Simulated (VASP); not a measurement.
TiTc, 2 atoms in the cell. Symmetry: Pm-3m, No. 221, cubic system. Conventional cell: a = 3.110 Å, b = 3.110 Å, c = 3.110 Å, α = 90.00°, β = 90.00°, γ = 90.00°. Tc (site symmetry m-3m) is surrounded by 8 Ti at 2.69 Å. Ti (site symmetry m-3m) has 8 Tc at 2.69 Å as nearest neighbours. 

- Program: VASP 6.6.1
- Task: relaxation of cell and atoms
- Functional: AM05
- Potentials or basis: VASP PAW PBE potentials, release 64 (Tc_pv, Ti_sv)
- Cutoff: 600 eV
- k mesh: 9 × 9 × 9
- Occupations: fermi-dirac, width 0.05 eV
- Spin: no spin polarisation
- Further INCAR settings: ALGO = Normal; EDIFF = 1e-06; IBRION = 2; EDIFFG = -0.01; NSW = 40; ISIF = 3

Potentials or basis: VASP PAW PBE potentials, release 64 (Tc_pv, Ti_sv).

Run with:

```sh
$ cat potpaw_PBE.64/Tc_pv/POTCAR potpaw_PBE.64/Ti_sv/POTCAR > POTCAR
$ mpirun -np 1 vasp_std > vasp.out
```

Hardware: 1 thread of Intel(R) Xeon(R) 6975P-C (Granite Rapids) (shared host).

How long does it take, and how much memory?

Run time: 42 s on 1 thread of Intel(R) Xeon(R) 6975P-C (Granite Rapids), on a shared host, peak memory 0.17 GiB. Counts: scf iterations 44, k points 35, ion steps 4.
